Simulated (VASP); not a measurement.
# Si3H2C4 in VASP: notebook

Runs on Si3H2C4. Level: PBEsol. Tasks: single point, relaxation of the atoms.

Program: VASP 6.6.1. These are calculated values, not measurements. Logs are shortened: lines on timing, memory, paths and dates and some standing lists are left out, and cuts for length are marked.

## 1. The cell of the first run

The cell holds a slab with vacuum, 18 atoms: a = 6.161 Å, b = 3.081 Å, c = 20.037 Å, α = 90.00°, β = 90.00°, γ = 90.00°.

## 2. Single point, PBEsol

Input file INCAR:

```
SYSTEM = Si3H2C4
PREC = Accurate
ENCUT = 520
EDIFF = 1E-6
ISMEAR = 0
SIGMA = 0.05
LREAL = Auto
LASPH = .True.
NELM = 80
ALGO = Normal
ISIF = 2
LWAVE = .False.
LCHARG = .True.
LDIPOL = .True.
IDIPOL = 3
DIPOL = 0.5 0.5 0.348
GGA = PS
LELF = .True.
LVHAR = .True.
LVACPOTAV = .True.
NBANDS = 45
```

Input file KPOINTS:

```
Automatic mesh
0
Gamma
  4 8 1
  0 0 0
```

Input file POSCAR:

```
Si3H2C4
1.0
    6.1612406585      0.0000000000      0.0000000000
    0.0000000000      3.0806203293      0.0000000000
    0.0000000000      0.0000000000     20.0373883794
C Si H
8 6 4
Direct
    0.5000000000      0.5000000000      0.2321862369
    0.0000000000      0.5000000000      0.2321862369
    0.7500000000      0.0000000000      0.3408993827
    0.2500000000      0.0000000000      0.3408993827
   -0.0096349475      0.5000000000      0.4560440411
    0.5076817976      0.5000000000      0.4359252816
    0.3902171149      0.0000000000      0.5252857264
    0.6065255243      0.0000000000      0.5467955156
    0.2500000000      0.5000000000      0.2865428098
    0.7500000000      0.5000000000      0.2865428098
    0.5020346697      0.0000000000      0.3886993577
   -0.0052130019      0.0000000000      0.3975153095
    0.7155261571      0.5000000000      0.5058415060
    0.2676647473      0.5000000000      0.4944230418
    0.5000000000      0.2248963861      0.1983620084
    0.5000000000      0.7751036139      0.1983620084
    0.0000000000      0.7747262802      0.1982371399
    0.0000000000      0.2252737198      0.1982371399
```

Potentials or basis: VASP PAW PBE potentials, release 64 (C, Si, H).

Command:

```console
$ cat potpaw_PBE.64/C/POTCAR potpaw_PBE.64/Si/POTCAR potpaw_PBE.64/H/POTCAR > POTCAR
$ mpirun -np 1 vasp_std > vasp.out
```

OUTCAR:

```text
SYSTEM = Si3H2C4
   PREC = Accurate
   ENCUT = 520
   EDIFF = 1E-6
   ISMEAR = 0
   LREAL = Auto
   LASPH = .True.
   NELM = 80
   ISIF = 2
   GGA = PS

 ion  position               nearest neighbor table
   1  0.500  0.500  0.232-  15 1.09  16 1.09   9 1.89  10 1.89
   2  0.000  0.500  0.232-  17 1.09  18 1.09   9 1.89  10 1.89
   3  0.750  0.000  0.341-  11 1.80  10 1.89  10 1.89  12 1.89
   4  0.250  0.000  0.341-  11 1.82   9 1.89   9 1.89  12 1.94
   5  0.990  0.500  0.456-  14 1.87  12 1.94  12 1.94  13 1.97
   6  0.508  0.500  0.436-  11 1.81  11 1.81  14 1.89  13 1.90
   7  0.390  0.000  0.525-   8 1.40  14 1.82  14 1.82  13 2.56  13 2.56
   8  0.607  0.000  0.547-   7 1.40  13 1.87  13 1.87
   9  0.250  0.500  0.287-   1 1.89   2 1.89   4 1.89   4 1.89  11 3.00  11 3.00  10 3.08  10 3.08
                            12 3.13  12 3.13
  10  0.750  0.500  0.287-   1 1.89   2 1.89   3 1.89   3 1.89  11 2.98  11 2.98   9 3.08   9 3.08
                            12 3.10  12 3.10
  11  0.502  0.000  0.389-   3 1.80   6 1.81   6 1.81   4 1.82  10 2.98  10 2.98  14 2.99  14 2.99
                             9 3.00   9 3.00  12 3.04  13 3.10  13 3.10  12 3.13
  12  0.995  0.000  0.398-   3 1.89   5 1.94   5 1.94   4 1.94  14 2.99  14 2.99  11 3.04  10 3.10
                            10 3.10   9 3.13   9 3.13  11 3.13
  13  0.716  0.500  0.506-   8 1.87   8 1.87   6 1.90   5 1.97   7 2.56   7 2.56  14 2.77  11 3.10
                            11 3.10
  14  0.268  0.500  0.494-   7 1.82   7 1.82   5 1.87   6 1.89  13 2.77  11 2.99  11 2.99  12 2.99
                            12 2.99
  15  0.500  0.225  0.198-   1 1.09
  16  0.500  0.775  0.198-   1 1.09
  17  0.000  0.775  0.198-   2 1.09
  18  0.000  0.225  0.198-   2 1.09

  LATTYP: Found a simple orthorhombic cell.
 ALAT       =     3.0806203293
 B/A-ratio  =     2.0000000000
 C/A-ratio  =     6.5043355680

  Lattice vectors:

 A1 = (   0.0000000000,  -3.0806203293,   0.0000000000)
 A2 = (   6.1612406585,   0.0000000000,   0.0000000000)
 A3 = (   0.0000000000,   0.0000000000,  20.0373883794)

Analysis of symmetry for initial positions (statically):
=====================================================================
 Subroutine PRICEL returns:
 Original cell was already a primitive cell.

 Routine SETGRP: Setting up the symmetry group for a
 simple orthorhombic supercell.

 Subroutine GETGRP returns: Found  2 space group operations
 (whereof  2 operations were pure point group operations)
 out of a pool of  8 trial point group operations.

The static configuration has the point symmetry C_1h.

Analysis of symmetry for dynamics (positions and initial velocities):
=====================================================================
 Subroutine PRICEL returns:
 Original cell was already a primitive cell.

 Routine SETGRP: Setting up the symmetry group for a
 simple orthorhombic supercell.

 Subroutine GETGRP returns: Found  2 space group operations
 (whereof  2 operations were pure point group operations)
 out of a pool of  8 trial point group operations.

The dynamic configuration has the point symmetry C_1h.

 Subroutine INISYM returns: Found  2 space group operations
 (whereof  2 operations are pure point group operations),
 and found     1 'primitive' translations

----------------------------------------------------------------------------------------

                                     Primitive cell

  volume of cell :     380.3185

  direct lattice vectors                    reciprocal lattice vectors
     6.161240658  0.000000000  0.000000000     0.162304973  0.000000000  0.000000000
     0.000000000  3.080620329  0.000000000     0.000000000  0.324609946  0.000000000
     0.000000000  0.000000000 20.037388379     0.000000000  0.000000000  0.049906703

  length of vectors
     6.161240658  3.080620329 20.037388379     0.162304973  0.324609946  0.049906703

  position of ions in fractional coordinates (direct lattice)
     0.500000000  0.500000000  0.232186237
     0.000000000  0.500000000  0.232186237
     0.750000000  0.000000000  0.340899383
     0.250000000  0.000000000  0.340899383
     0.990365053  0.500000000  0.456044041
     0.507681798  0.500000000  0.435925282
[... 10 lines left out ...]
     0.000000000  0.774726280  0.198237140
     0.000000000  0.225273720  0.198237140

  ion indices of the primitive-cell ions
   primitive index   ion index
                 1           1
                 2           2
                 3           3
                 4           4
                 5           5
                 6           6
[... 10 lines left out ...]
                17          17
                18          18

[... 23 lines left out ...]

 Found     15 irreducible k-points:

 Following reciprocal coordinates:
            Coordinates               Weight
  0.000000  0.000000  0.000000      1.000000
  0.250000  0.000000  0.000000      2.000000
  0.500000  0.000000  0.000000      1.000000
  0.000000  0.125000  0.000000      2.000000
  0.250000  0.125000  0.000000      4.000000
  0.500000  0.125000  0.000000      2.000000
  0.000000  0.250000  0.000000      2.000000
  0.250000  0.250000  0.000000      4.000000
  0.500000  0.250000  0.000000      2.000000
  0.000000  0.375000  0.000000      2.000000
  0.250000  0.375000  0.000000      4.000000
  0.500000  0.375000  0.000000      2.000000
  0.000000  0.500000  0.000000      1.000000
  0.250000  0.500000  0.000000      2.000000
  0.500000  0.500000  0.000000      1.000000
   k-points           NKPTS =     15   k-points in BZ     NKDIM =     15   number of bands    NBANDS=     45
   number of dos      NEDOS =    301   number of ions     NIONS =     18
   total plane-waves  NPLWV = 172800
   dimension x,y,z NGX =    48 NGY =   24 NGZ =  150
   dimension x,y,z NGXF=    96 NGYF=   48 NGZF=  300
   ions per type =               8   6   4
   NGX,Y,Z   is equivalent  to a cutoff of  12.95, 12.95, 12.45 a.u.
   NGXF,Y,Z  is equivalent  to a cutoff of  25.90, 25.90, 24.89 a.u.
 SYSTEM =  Si3H2C4
   PREC   = accura    normal or accurate (medium, high low for compatibility)
   ISTART =      0    job   : 0-new  1-cont  2-samecut
   ICHARG =      2    charge: 1-file 2-atom 10-const
   ISPIN  =      1    spin polarized calculation?
   LNONCOLLINEAR =      F non collinear calculations
   LSORBIT =      F    spin-orbit coupling
   LASPH  =      T    aspherical Exc in radial PAW
   ENCUT  =  520.0 eV  38.22 Ry    6.18 a.u.  11.46  5.73 37.26*2*pi/ulx,y,z
   NELM   =     80;   NELMIN=  2; NELMDL= -5     # of ELM steps
   EDIFF  = 0.1E-05   stopping-criterion for ELM
   LREAL  =      T    real-space projection
   EDIFFG = 0.1E-04   stopping-criterion for IOM
   NSW    =      0    number of steps for IOM
   IBRION =     -1    ionic relax: 0-MD 1-quasi-New 2-CG
   NFREE  =      0    steps in history (QN), initial steepest desc. (CG)
   ISIF   =      2    stress and relaxation
   ISYM   =      2    0-nonsym 1-usesym 2-fastsym
   POTIM  = 0.5000    time-step for ionic-motion
   TEBEG  =    0.0;   TEEND  =   0.0 temperature during run
   PSTRESS=    0.0 pullay stress
   NELECT =      60.0000    total number of electrons
   NUPDOWN=      -1.0000    fix difference up-down
   EMIN   =  10.00;   EMAX   =-10.00  energy-range for DOS
   EFERMI =   0.00;   METHOD = LEGACY
   ISMEAR =     0;   SIGMA  =   0.05  broadening in eV -4-tet -1-fermi 0-gaus
   EFERMI_NEDOS =   21; number of points for ismear=-14 and -15
   IALGO  =     38    algorithm
   IMIX   =      4    mixing-type and parameters
     AMIX     =   0.40;   BMIX     =  1.00
     AMIX_MAG =   1.60;   BMIX_MAG =  1.00
  volume/ion in A,a.u.               =      21.13       142.58
  Fermi-wavevector in a.u.,A,eV,Ry     =   0.884591  1.671636 10.646588  0.782502
  Thomas-Fermi vector in A             =   2.005512
   LORBIT       =      0    0 simple, 1 ext, 2 COOP (PROOUT), +10 PAW based schemes
   GGA     = PS    functional components
   LHFCALC =     F    Hartree Fock is set to
   AEXX    =    0.0000 exact exchange contribution
   IVDW    =     0    specifies the selected vdW correction
   LEPSILON=     F    determine dielectric tensor
   LRPA    =     F    only Hartree local field effects (RPA)
 non-spin polarized calculation
 Gauss-broadening in eV      SIGMA  =   0.05
  energy-cutoff  :      520.00
  volume of cell :      380.32
 maximum number of plane-waves:     10275
 NGX is ok and might be reduce to    48
   NGX = 23   NGY = 11   NGZ = 75

 dipolmoment           0.000000      0.000000     -0.000114 electrons x Angstroem

 number of electron      59.9999999 magnetization

 dipolmoment           0.000000      0.000000      0.154715 electrons x Angstroem

 Free energy of the ion-electron system (eV)
  ---------------------------------------------------
  ext. energy  EPLUGINS =         0.00000000
  ---------------------------------------------------
  free energy    TOTEN  =      -123.08565857 eV

  energy without entropy =     -123.08544645  energy(sigma->0) =     -123.08555251

 E-fermi :   0.8197     XC(G=0):  -5.2094

 val. band max:        0.7469641395   @ k =   0.5000   0.0000   0.0000
 cond. band min:       0.8924856647   @ k =   0.0000   0.5000   0.0000
 fundamental gap:      0.1455215252
 Fermi energy:         0.8197249461

 k-point     1 :       0.0000    0.0000    0.0000
  band No.  band energies     occupation
      1     -16.0777      2.00000
      2     -14.9147      2.00000
      3     -13.5196      2.00000
      4     -12.6300      2.00000
      5     -12.4435      2.00000
      6     -12.4038      2.00000
[... 664 lines left out ...]
     41       6.0423      0.00000
     42       6.9173      0.00000
 [bands above 42 left out]

------------------------ aborting loop because EDIFF is reached ----------------------------------------

  FORCE on cell =-STRESS in cart. coord.  units (eV):
  Direction    XX          YY          ZZ          XY          YZ          ZX
  --------------------------------------------------------------------------------------
  -------------------------------------------------------------------------------------
  Total        0.3402104     19.0961686      5.1263550      0.0000000      0.0000000      0.0618488
  in kB        1.4332127     80.4469079     21.5959244      0.0000000      0.0000000      0.2605522
  external PRESSURE =      34.4920150 kB  Pullay stress =       0.0000000 kB

 VOLUME and BASIS-vectors are now :
 -----------------------------------------------------------------------------
  energy-cutoff  :      520.00
  volume of cell :      380.32
      direct lattice vectors                 reciprocal lattice vectors
     6.161240658  0.000000000  0.000000000     0.162304973  0.000000000  0.000000000
     0.000000000  3.080620329  0.000000000     0.000000000  0.324609946  0.000000000
     0.000000000  0.000000000 20.037388379     0.000000000  0.000000000  0.049906703

 POSITION                                       TOTAL-FORCE (eV/Angst)
 -----------------------------------------------------------------------------------
      3.08062      1.54031      4.65241         0.002231      0.000000      0.743592
      0.00000      1.54031      4.65241         0.000469      0.000000      0.510132
      4.62093      0.00000      6.83073         1.273382      0.000000     -1.280716
      1.54031      0.00000      6.83073        -1.296242      0.000000     -0.461182
      6.10188      1.54031      9.13793         0.004211      0.000000      0.018756
      3.12795      1.54031      8.73480         0.005607      0.000000     -0.019627
[... 10 lines left out ...]
      0.00000      2.38664      3.97215         0.003863      0.028948     -0.026665
      0.00000      0.69398      3.97215         0.003863     -0.028948     -0.026665
 -----------------------------------------------------------------------------------
    total drift:                                0.005179      0.000000     -0.015552

  FREE ENERGIE OF THE ION-ELECTRON SYSTEM (eV)
  ---------------------------------------------------
  free  energy   TOTEN  =      -123.0856585731 eV

  energy  without entropy=     -123.0854464472  energy(sigma->0) =     -123.08555251

 vacuum level on the upper side and lower side of the slab         5.671         4.196
```

Wall time 7.8 min (1 thread of Intel Xeon 6975P-C, shared host); peak memory 0.51 GiB.

Results:

```yaml
Free_energy: -123.0857 eV
Largest_force: 3.442 eV/Å
Band_gap_on_the_k_mesh: 0.15 eV, indirect (least direct gap 0.84 eV)
```

Forces in eV/Å, atoms in the order of the input:
```
C    0.002  0.000  0.744
C    0.000  0.000  0.510
C    1.273  0.000 -1.281
C   -1.296  0.000 -0.461
C    0.004  0.000  0.019
C    0.006  0.000 -0.020
C   -0.061  0.000  3.442
C    0.088  0.000 -1.562
Si  -0.544  0.000 -0.637
Si   0.540  0.000 -0.671
Si   0.011  0.000  0.000
Si   0.001  0.000 -0.002
Si   0.007  0.000 -0.009
Si  -0.033  0.000  0.020
H   -0.003 -0.027 -0.019
H   -0.003  0.027 -0.019
H    0.004  0.029 -0.027
H    0.004 -0.029 -0.027
```

Caveat: the PAW data sets were made with another functional, which shifts forces and pressure a little.

(Continued in part 2 of 2.)
